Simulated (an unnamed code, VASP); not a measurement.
## BP in two plane-wave programs

Wanted: the spread between two codes on one cell, functional and k mesh. Of the first pair: The cell is taken from a series of runs on this material, whose earlier steps may have relaxed, scaled, displaced or heated it; both programs get it as it stands.

Calculated with the unnamed code; plane waves, with VASP 6.6.1 beside it; PBEsol and BLYP.

### 1. Starting point

It takes space group P6_3mc (No. 186, hexagonal). Conventional cell: a = 3.180 Å, b = 3.180 Å, c = 5.274 Å, α = 90.00°, β = 90.00°, γ = 120.00°. Nearest to B lie 4 P at 1.95 to 1.97 Å. Nearest to P lie 4 B at 1.95 to 1.97 Å. Farther neighbours are not listed.

### 2. The unnamed code: relaxation of cell and atoms, PBEsol, pair 1

The unnamed code runs on its default PAW (the set named soft_2) files.

The relaxed volume is the usual yardstick between codes: in a stiff, nearly cubic crystal its relative difference is about their pressure difference at one cell divided by the bulk modulus.

Input file input.yaml:

```yaml
crystal:
  lattice:
    - [3.1795640469, 0.0, 0.0]
    - [-1.5897820235, 2.7535832375, 0.0]
    - [0.0, 0.0, 5.274077777]
  atoms:
    - { symbol: B, position: [0.6666666667, 0.3333333333, 0.5004323643] }
    - { symbol: B, position: [0.3333333333, 0.6666666667, 0.0004323643] }
    - { symbol: P, position: [0.6666666667, 0.3333333333, 0.8745676357] }
    - { symbol: P, position: [0.3333333333, 0.6666666667, 0.3745676357] }
kpoints:
  mp_grid: { grid: [9, 9, 4] }
hamiltonian:
  xc: pbesol
scf:
  occupations: { method: fixed }
output:
  forces: true
  stress: true
  eigenvalues: true
relax:
  adjacent_minimum: "off"
  f_tol: 0.001
  max_steps: 60
  cell: { stress_tol: 0.01 }
```

Started as:

```
$ dft run input.yaml --threads 8 --pin off --max-ram 14336MiB --backend cpu --events-out ev --progress --plain --runs-dir out
```

Numbers of over 12 decimals in the logs are rounded to 6 here.

The program printed:

```text
Engine: dft, x86_64-unknown-linux-gnu
Pseudopotentials: kind: paw
Pseudopotential: B, paw, valence charge 3, recommended cutoff 420 eV (normal), B.paw
Pseudopotential: P, paw, valence charge 5, recommended cutoff 420 eV (normal), P.paw
Functional definition: PBEsol
  exchange = pbesol_x
  correlation = pbesol_c
Crystal: 4 atoms, lattice volume = 46.176 Å³
Basis set: ecut = 420 eV, 893 PW (Γ), exchange–correlation on 48×48×72 points (8 copies of the dense FFT grid, shifted against one another)
Bands: 12, of which v1, the nominal top of the filled ones, is band 8 counted from 1 (7 counted from 0)
Symmetry: 12 space group operations
Space group: P63mc (ITA 186), of the structure as read, at distance tolerance 3.6e-5 Å
k-points: 36 of 324 (time reversal used)
Non-local potential: B, projectors of the file, l = 0: 2, l = 1: 2, l = 2: 1
Non-local potential: P, projectors of the file, l = 0: 2, l = 1: 2, l = 2: 2
PAW form: soft (Blöchl's): semilocal exchange-correlation on the pseudo side does not see the compensation charge
PAW frozen core: B, regenerated for the run's functional, and the local potential with it (the file was generated under x = pbe(κ = 0.804, μ = 0.219515), c = pbe(β = 0.066725))
PAW frozen core: P, regenerated for the run's functional, and the local potential with it (the file was generated under x = pbe(κ = 0.804, μ = 0.219515), c = pbe(β = 0.066725))
PAW one-centre angular grid: B, 110 points (default); XC on 64 Gauss nodes
PAW one-centre angular grid: P, 110 points (default); XC on 64 Gauss nodes
Initial density: superposition of atomic densities (neutral atoms: chi_scale 0, normalization atom), corrected by the library's trained network
Initial wavefunctions: pseudopotential atomic-orbital guess
Functional: x = pbesol(κ = 0.804, μ = 0.123457), c = pbesol(β = 0.046)
SCF iter   1: F=—  HF=-1787.143135 eV  |F-HF|=—  |Δ(HF+E_count)|=         —  Δρ=4.37e-3  dr2=1.01e-2  ethr=1.77e-3  ⟨swp⟩=4.9  Hψ=2528  notcnv=0  defer=67
preconditioner: auto → none  [insulator: Δε(μ)=0.783 eV  Ē_g=10.723 eV  n_scr=8 (ndim 8)  ℏωp=21.9 eV  f_vac=0.000  ε∞_Penn≈5.2]
SCF iter   2: F=—  HF=-1787.140741 eV  |F-HF|=—  |Δ(HF+E_count)|=   2.39e-3  Δρ=1.50e-3  dr2=1.00e-3  ethr=6.31e-5  ⟨swp⟩=3.0  Hψ=1053  notcnv=0  defer=70
SCF iter   3: F=—  HF=-1787.140523 eV  |F-HF|=—  |Δ(HF+E_count)|=   2.18e-4  Δρ=4.74e-4  dr2=9.12e-5  ethr=6.25e-6  ⟨swp⟩=2.6  Hψ=775  notcnv=0  defer=70
SCF iter   4: F=—  HF=-1787.140519 eV  |F-HF|=—  |Δ(HF+E_count)|=   4.34e-6  Δρ=1.22e-4  dr2=2.90e-6  ethr=5.70e-7  ⟨swp⟩=2.7  Hψ=731  notcnv=0  defer=67
SCF iter   5: F=—  HF=-1787.140520 eV  |F-HF|=—  |Δ(HF+E_count)|=   1.87e-6  Δρ=2.13e-5  dr2=2.49e-7  ethr=1.81e-8  ⟨swp⟩=2.7  Hψ=735  notcnv=0  defer=68
SCF iter   6: F=-1787.140520 eV  HF=-1787.140520 eV  |F-HF|=8.20e-9  |Δ(HF+E_count)|=   7.29e-8  Δρ=5.36e-6  dr2=1.31e-8  ethr=6.25e-10  ⟨swp⟩=8.5  Hψ=2636  notcnv=0
SCF 1 converged in 6 iterations: F = -1787.140520 eV  dr2 = 1.31e-8
  greatest PAW one-centre occupation: 0.772 electrons in one spin orbital (limit 2), on the P atom at site 3 (counted from 0), in its partial waves of l = 0
relax step   1: F+E_penalty+E_count = -1787.14052036 eV  Δ(F+E_penalty+E_count) = +0.000e0 eV  max|allowed force component| = 4.311e-5 eV/Å  Δτ_max = 0.0000 Å  P = -0.010 GPa  Ω = 46.176 Å³  (6 SCF iters, dr2 threshold 1.00e-7 eV, accepted)
[...]
relax step   2: F+E_penalty+E_count = -1787.14052173 eV  Δ(F+E_penalty+E_count) = -1.370e-6 eV  max|allowed force component| = 1.971e-5 eV/Å  Δτ_max = 0.0000 Å  P = -0.004 GPa  Ω = 46.174 Å³  energy of the carried Pulay correction = +1.301e-6 eV  (3 SCF iters, dr2 threshold 2.78e-10 eV, accepted)
[...]
relax step   3: F+E_penalty+E_count = -1787.14051777 eV  Δ(F+E_penalty+E_count) = +3.960e-6 eV  max|allowed force component| = 1.787e-5 eV/Å  Δτ_max = 0.0000 Å  P = -0.004 GPa  Ω = 46.174 Å³  stress off target by 4.11e-3 GPa  SCF on the basis re-selected at this cell (its energy is not comparable with the rows above)  (5 SCF iters)
basis re-selected at this cell: Δ(F+E_penalty+E_count) = +3.960e-6 eV, ΔP = -0.000 GPa vs the last step (what re-selecting the basis moved, of the pressure what is left beyond the Pulay correction that the steps carried, after the strain that the cell walked since its last selection, with what the two solves' SCF thresholds leave and, on support functions, any second-order correction that the steps lacked; it is no m [...]
SCF converged after 5 iterations
Free energy (F): -1787.140518 eV
Harris-Foulkes:  -1787.140518 eV  (|F-HF|=1.14e-12)
Internal energy: -1787.140518 eV  (E = F + TS)
E sigma→0 (E₀):  -1787.140518 eV
Fermi energy:    9.701743 eV
--- Per-component energies (eV) ---
  E_band       = 45.231603
  E_kinetic    = 243.961757
  E_local      = -134.968332  (includes V_loc(G=0)·N_el)
  E_nonlocal   = 90.557209
  E_hartree    = 33.829758
  E_xc         = -188.782522
  E_vxc        = -201.234741  (∫ρ·V_xc dr)
  E_paw        = -1259.295661  (= ΣΔE_a)
  E_vpaw       = -20.743802  (= ΣTr[D̂ρ^β])
  E_aug_tail   = 0.000000  (compensation charges beyond the density's cutoff)
  E_ewald      = -572.564341
  E_core_change = 0.121614  (= ΣΔE_core)
  E_smearing   = -0.000000  (= −TS)
  E_closure    = 0.000000  (closes the sum)
  Σ components = -1787.140518   (vs F -1787.140518, Δ=0.00e0)
--- Forces (eV/Å), atoms counted from 1 ---
  atom   1  B      0.00000000    -0.00000000     0.00001796
  atom   2  B     -0.00000000     0.00000000     0.00001796
  atom   3  P     -0.00000000    -0.00000000    -0.00001778
  atom   4  P      0.00000000     0.00000000    -0.00001778
  max |Σ_I F_I| component: 3.69e-7 eV/Å
--- Stress (GPa, compression-positive) ---
       -0.003883       0.000000      -0.000000
        0.000000      -0.003883       0.000000
       -0.000000       0.000000      -0.004114
  P = ⅓ Tr σ = -0.0040 GPa (-0.040 kbar)
--- Band table (eV; the first three rows and the last of 36) ---
  k-point 0: bands = [... 4 lower, 7.5527, 9.2482, 9.7017, 9.7017, 12.3934, 12.3934, 12.8654, 12.8916]
  k-point 1: bands = [... 4 lower, 7.7733, 7.7733, 9.2203, 9.2203, 12.8512, 12.8512, 13.0320, 13.4340]
  k-point 2: bands = [... 4 lower, 8.3914, 8.3914, 8.3914, 8.3914, 13.3649, 13.3649, 13.8068, 13.8068]
  k-point 35: bands = [... 4 lower, 3.0828, 3.0828, 6.8084, 6.8084, 12.7829, 12.7829, 14.4399, 14.4399]
--- Relaxed structure (2 steps of the walk, 2 accepted, 1 SCFs on fresh bases) ---
  F+E_penalty+E_count = -1787.14051777 eV   max|allowed force component| = 1.787e-5 eV/Å   (the final SCF, on the basis selected at the relaxed cell)
  cell:  # Å, volume = 46.1740 Å³
    - [3.179529, 2.886710849357001e-11, 0]
    - [-1.589765, 2.753553, 0]
    - [0, 0.0, 5.274019]
  atoms:
    - { symbol: B, position: [0.666667, 0.333333, 0.500433] }
    - { symbol: B, position: [0.333333, 0.666667, 0.000432575] }
    - { symbol: P, position: [0.666667, 0.333333, 0.874567] }
    - { symbol: P, position: [0.333333, 0.666667, 0.374567] }
```

Elapsed: 1.8 s, on 8 threads of Intel Xeon 6975P-C (Granite Rapids), shared host.

Reading the cycles: dr2 is the Hartree energy of the density residual (eV), the measure of convergence; HF is the Harris–Foulkes estimate of the energy, which meets the free energy F at convergence.

### 3. VASP: relaxation of cell and atoms, PBEsol, pair 1

The same cell, functional and mesh now go to VASP, with its own data sets.

Lines of VASP's logs that name or quote its potential files are left out.

Input file INCAR:

```
SYSTEM = BP
PREC = Accurate
ENCUT = 500
EDIFF = 1E-07
NELM = 120
ISMEAR = 0
SIGMA = 0.01
LREAL = .FALSE.
ALGO = Normal
GGA = PS
NBANDS = 14
LORBIT = 11
LWAVE = .FALSE.
LCHARG = .FALSE.
ISIF = 3
IBRION = 2
NSW = 80
EDIFFG = -0.005
LASPH = .TRUE.
GGA_COMPAT = .FALSE.
NELMIN = 4
EFERMI = MIDGAP
KPAR = 2
```

Input file POSCAR:

```
BP
1.0
    3.1795640000      0.0000000000      0.0000000000
   -1.5897820000      2.7535830000      0.0000000000
    0.0000000000      0.0000000000      5.2740780000
B P
2 2
Direct
    0.6666666666      0.3333333332      0.5004323030
    0.3333333332      0.6666666666      0.0004323030
    0.6666666666      0.3333333332      0.8745676495
    0.3333333332      0.6666666666      0.3745676495
```

Input file KPOINTS:

```
Automatic mesh
0
Gamma
9 9 4
0 0 0
```

The projector-augmented-wave data sets are B and P (PBE family, release 64).

Started as:

```
$ mpirun -np 2 vasp_std
```

The program printed:

```text
[banner, memory and clock lines left out]
running    2 mpi-ranks, on    1 nodes
 distrk:  each k-point on    1 cores,    2 groups
 distr:  one band on    1 cores,    1 groups

 POSCAR found type information on POSCAR B P
 POSCAR found :  2 types and       4 ions
|                                                                             |
|               ----> ADVICE to this user running VASP <----                  |
|                                                                             |
|     You enforced a specific xc type in the INCAR file but a different       |
|     [... a line on the potential file left out ...]
|     I HOPE YOU KNOW WHAT YOU ARE DOING!                                     |
|                                                                             |

 LDA part: xc-table for (Slater+PW92), standard interpolation
 POSCAR, INCAR and KPOINTS ok, starting setup
 FFT: planning ... GRIDC
 FFT: planning ... GRID_SOFT
 FFT: planning ... GRID
 WAVECAR not read
 entering main loop
       N       E                     dE             d eps       ncg     rms          rms(c)
DAV:   1     0.310923896923E+02    0.31092E+02   -0.68185E+03  1008   0.978E+02
DAV:   2    -0.265603977321E+02   -0.57653E+02   -0.53055E+02  1408   0.165E+02
DAV:   3    -0.287575949359E+02   -0.21972E+01   -0.21828E+01  1386   0.304E+01
DAV:   4    -0.287755268622E+02   -0.17932E-01   -0.17927E-01  1146   0.330E+00
DAV:   5    -0.287757642380E+02   -0.23738E-03   -0.23736E-03  1376   0.354E-01    0.101E+01
DAV:   6    -0.275330244235E+02    0.12427E+01   -0.15630E+00  1176   0.769E+00    0.550E+00
DAV:   7    -0.273255203598E+02    0.20750E+00   -0.43528E-01  1302   0.399E+00    0.150E+00
DAV:   8    -0.273088953012E+02    0.16625E-01   -0.42019E-02  1218   0.138E+00    0.255E-01
DAV:   9    -0.273090764148E+02   -0.18111E-03   -0.19360E-03  1326   0.309E-01    0.905E-02
DAV:  10    -0.273091769589E+02   -0.10054E-03   -0.16702E-04  1164   0.870E-02    0.322E-02
DAV:  11    -0.273091892550E+02   -0.12296E-04   -0.12323E-05  1272   0.248E-02    0.263E-02
DAV:  12    -0.273091899435E+02   -0.68850E-06   -0.31397E-06  1176   0.104E-02    0.382E-03
DAV:  13    -0.273091900124E+02   -0.68919E-07   -0.29908E-07  1284   0.360E-03
   1 F= -.27309190E+02 E0= -.27309190E+02  d E =-.273092E+02
 curvature:   0.00 expect dE= 0.000E+00 dE for cont linesearch  0.000E+00
 trial: gam= 0.00000 g(F)=  0.112E-06 g(S)=  0.294E-04 ort = 0.000E+00 (trialstep = 0.100E+01)
 search vector abs. value=  0.295E-04
 bond charge predicted
       N       E                     dE             d eps       ncg     rms          rms(c)
DAV:   1    -0.273092125934E+02   -0.22650E-04   -0.46590E-04  1086   0.161E-01    0.272E-02
DAV:   2    -0.273091985042E+02    0.14089E-04   -0.20551E-05  1212   0.311E-02    0.170E-02
DAV:   3    -0.273091935377E+02    0.49666E-05   -0.10803E-05  1122   0.176E-02    0.499E-03
DAV:   4    -0.273091931399E+02    0.39775E-06   -0.35323E-07  1176   0.432E-03    0.401E-03
DAV:   5    -0.273091926707E+02    0.46921E-06   -0.14294E-07   684   0.252E-03    0.131E-03
DAV:   6    -0.273091926073E+02    0.63392E-07   -0.25693E-08   564   0.105E-03
   2 F= -.27309193E+02 E0= -.27309193E+02  d E =-.259486E-05
 trial-energy change:   -0.000003  1 .order   -0.000004   -0.000029    0.000022
 step:   0.5409(harm=  0.5688)  dis= 0.00002  next Energy=   -27.309198 (dE=-0.782E-05)
 bond charge predicted
       N       E                     dE             d eps       ncg     rms          rms(c)
DAV:   1    -0.273092013117E+02   -0.86410E-05   -0.98746E-05  1086   0.744E-02    0.129E-02
DAV:   2    -0.273091983450E+02    0.29667E-05   -0.43719E-06  1188   0.143E-02    0.808E-03
DAV:   3    -0.273091976354E+02    0.70962E-06   -0.23136E-06  1134   0.816E-03    0.227E-03
DAV:   4    -0.273091977130E+02   -0.77623E-07   -0.71158E-08   606   0.202E-03
   3 F= -.27309198E+02 E0= -.27309198E+02  d E =-.770055E-05
 curvature:  -0.28 expect dE=-0.274E-07 dE for cont linesearch -0.783E-08
 trial: gam=-0.02735 g(F)=  0.612E-07 g(S)=  0.354E-07 ort = 0.903E-06 (trialstep = 0.908E+00)
 search vector abs. value=  0.694E-07
 reached required accuracy - stopping structural energy minimisation
```

Hardware: 2 MPI ranks of Intel Xeon Platinum 8581C at 2.30GHz (Emerald Rapids), shared host.

OUTCAR, selected parts (step 3):

```text
ion  position               nearest neighbor table
   1  0.667  0.333  0.500-   4 1.95   4 1.95   4 1.95   3 1.97
   2  0.333  0.667  0.000-   3 1.95   3 1.95   3 1.95   4 1.97
   3  0.667  0.333  0.875-   2 1.95   2 1.95   2 1.95   1 1.97
   4  0.333  0.667  0.375-   1 1.95   1 1.95   1 1.95   2 1.97

  LATTYP: Found a hexagonal cell.
 ALAT       =     3.1795640000
 C/A-ratio  =     1.6587425194

 Subroutine GETGRP returns: Found 12 space group operations
 (whereof  6 operations were pure point group operations)

The static configuration has the point symmetry C_3v.
 The point group associated with its full space group is C_6v.

 Found     36 irreducible k-points:

   k-points           NKPTS =     36   k-points in BZ     NKDIM =     36   number of bands    NBANDS=     14

   dimension x,y,z NGX =    24 NGY =   24 NGZ =   40
   dimension x,y,z NGXF=    48 NGYF=   48 NGZF=   80

   ENCUT  =  500.0 eV  36.75 Ry    6.06 a.u.   5.80  5.80  9.62*2*pi/ulx,y,z

   NELECT =      16.0000    total number of electrons

 k-points in reciprocal lattice and weights: Automatic mesh
   0.00000000  0.00000000  0.00000000       0.003
   0.11111111  0.00000000  0.00000000       0.019
   0.22222222  0.00000000  0.00000000       0.019
   0.33333333  0.00000000  0.00000000       0.019
   0.44444444  0.00000000  0.00000000       0.019
   0.11111111  0.11111111  0.00000000       0.019
   0.22222222  0.11111111  0.00000000       0.037
   0.33333333  0.11111111  0.00000000       0.037
   0.44444444  0.11111111  0.00000000       0.019
[...]
0.33333333  0.22222222  0.50000000       0.037
   0.33333333  0.33333333  0.50000000       0.006

 average (electrostatic) potential at core
       1 -24.7206       2 -24.7206       3 -81.0504       4 -81.0504

 E-fermi :   8.2663

 k-point     1 :       0.0000    0.0000    0.0000
  band No.  band energies     occupation
    ...
      4       5.7010      2.00000
      5       5.7010      2.00000
      6       7.4000      2.00000
      7       7.8558      2.00000
      8       7.8558      2.00000
      9      10.5393      0.00000
     10      10.5393      0.00000
     11      11.0141      0.00000
     12      11.0486      0.00000
     13      13.6044      0.00000
    ...

 k-point     2 :       0.1111    0.0000    0.0000
  band No.  band energies     occupation
    ...
      4       4.4716      2.00000
      5       5.2768      2.00000
      6       6.8432      2.00000
      7       7.0926      2.00000
      8       7.4845      2.00000
      9      10.3145      0.00000
     10      11.1191      0.00000
     11      11.2933      0.00000
     12      12.1356      0.00000
     13      13.5595      0.00000
    ...

 k-point     3 :       0.2222    0.0000    0.0000
  band No.  band energies     occupation
    ...
      4       2.2821      2.00000
      5       4.4871      2.00000
      6       4.8142      2.00000
      7       6.2177      2.00000
      8       6.7590      2.00000
      9       9.8113      0.00000
     10      11.7372      0.00000
     11      12.0521      0.00000
     12      13.1396      0.00000
     13      13.3485      0.00000
    ...

  Total        0.0008528      0.0008528      0.0012160      0.0000000      0.0000000      0.0000000
  in kB        0.0295725      0.0295725      0.0421686      0.0000000      0.0000000      0.0000000
  external PRESSURE =       0.0337712 kB  Pullay stress =       0.0000000 kB

  energy-cutoff  :      500.00
  volume of cell :       46.20
      direct lattice vectors                 reciprocal lattice vectors
     3.180187484  0.000000000  0.000000000     0.314446870  0.181545998  0.000000000
    -1.590093742  2.754122953  0.000000000    -0.000000000  0.363091996  0.000000000
     0.000000000  0.000000000  5.274940548     0.000000000  0.000000000  0.189575596

 POSITION                                       TOTAL-FORCE (eV/Angst)
 -----------------------------------------------------------------------------------
      1.59009      0.91804      2.63977        -0.000000      0.000000     -0.000563
     -0.00000      1.83608      0.00230         0.000000     -0.000000     -0.000563
      1.59009      0.91804      4.61327         0.000000      0.000000      0.000563
     -0.00000      1.83608      1.97580        -0.000000     -0.000000      0.000563
 -----------------------------------------------------------------------------------
    total drift:                                0.000000      0.000000     -0.000079

  FREE ENERGIE OF THE ION-ELECTRON SYSTEM (eV)
  ---------------------------------------------------
  free  energy   TOTEN  =       -27.3091977130 eV

  energy  without entropy=      -27.3091977130  energy(sigma->0) =      -27.30919771

 reached required accuracy - stopping structural energy minimisation

 total charge
# of ion       s       p       d       tot
------------------------------------------
    1        0.666   1.283   0.000   1.948
    2        0.666   1.283   0.000   1.948
    3        0.990   1.575   0.000   2.565
    4        0.990   1.575   0.000   2.565
--------------------------------------------------
tot          3.312   5.714   0.000   9.026

[... 3 further parts left out ...]
```

CONTCAR:

```
BP
   1.00000000000000
     3.1801874835787314    0.0000000000000000    0.0000000000000000
    -1.5900937417893657    2.7541229525021582    0.0000000000000000
     0.0000000000000000    0.0000000000000000    5.2749405477563416
  B               P
     2     2
Direct
     0.6666666666000012    0.3333333332000024    0.5004360727181676
     0.3333333332000024    0.6666666666000012    0.0004360727181676
     0.6666666666000012    0.3333333332000024    0.8745638797818303
     0.3333333332000024    0.6666666666000012    0.3745638797818303
```

### 4. Differences

Known differences besides the potentials themselves: fixed occupations in the unnamed code, narrow Gaussian smearing in VASP; the cutoff is 420 eV in the unnamed code and 500 eV in VASP; the unnamed code makes its cores anew for this functional, VASP keeps those of its PBE data sets; the unnamed code adds a Pulay correction to the stress that steers its cell, VASP none. Total energies have different zeros and are not compared.

The two programs side by side:

```tsv
quantity	unnamed code	VASP	difference
volume (Å³)	46.17	46.20	-0.06 %
edge a after relaxation, in the typed setting (Å)	3.179	3.180	-0.02 %
edge c after relaxation, in the typed setting (Å)	5.274	5.275	-0.02 %
```

[end of part 1 of 2]

[Lines on the potential files, build, host, timing and source positions are cut from VASP's logs without a mark.]

[Logs are printed without paths, hosts, clocks, repeated set-up lines and the standing remarks that a program may print on its own settings, such as how far it seeks lower states.]

[Hosts, paths, dates, database ids (printed as entryN), source tags and the programs' standing remarks are cut or masked in the printed files.]

[VASP runs that did not converge can be left out without a line of their own.]
